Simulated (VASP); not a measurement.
Input of a VASP 6.6.1 run:

INCAR

```
  ALGO = Fast
  EDIFF = 1E-6
  ENCUT = 520
  GGA = PS
  ISIF = 2
  ISMEAR = 0
  LASPH = T
  LCHARG = T
  LELF = T
  LREAL = F
  LVHAR = T
  LWAVE = F
  NBANDS = 16
  NELM = 60
  PREC = Accurate
  SIGMA = 0.15
```

The input KPOINTS:

```
k-points
0
Gamma
  18 18 6
```

Contents of POSCAR:

```
Al2Zn
1.0
    2.8597709237      0.0000000000      0.0000000000
   -1.4298854619      2.4766342689      0.0000000000
    0.0000000000      0.0000000000      6.6040689940
Al Zn
2 1
Direct
    0.3333333333      0.6666666667      0.3290843613
    0.6666666667      0.3333333333      0.6709156387
    0.0000000000      0.0000000000      0.0000000000
```

Potentials or basis: VASP PAW PBE potentials, release 64 (Al, Zn).

Run with:

```console
$ cat potpaw_PBE.64/Al/POTCAR potpaw_PBE.64/Zn/POTCAR > POTCAR
$ mpirun -np 1 vasp_std > vasp.out
```

(1) Estimate the band gap on the k mesh.

(2) Predict the pressure.

Results:

(1) zero (bands 9 and 10 overlap by 4.28 eV).

(2) 0.3 GPa.

Caveat: the PAW data sets were made with another functional, which shifts forces and pressure a little.

Cost: the PBEsol single point behind this (3 atoms in its input) took 3.2 min on one MPI rank of Intel Xeon 8259CL. The host was shared with other jobs.
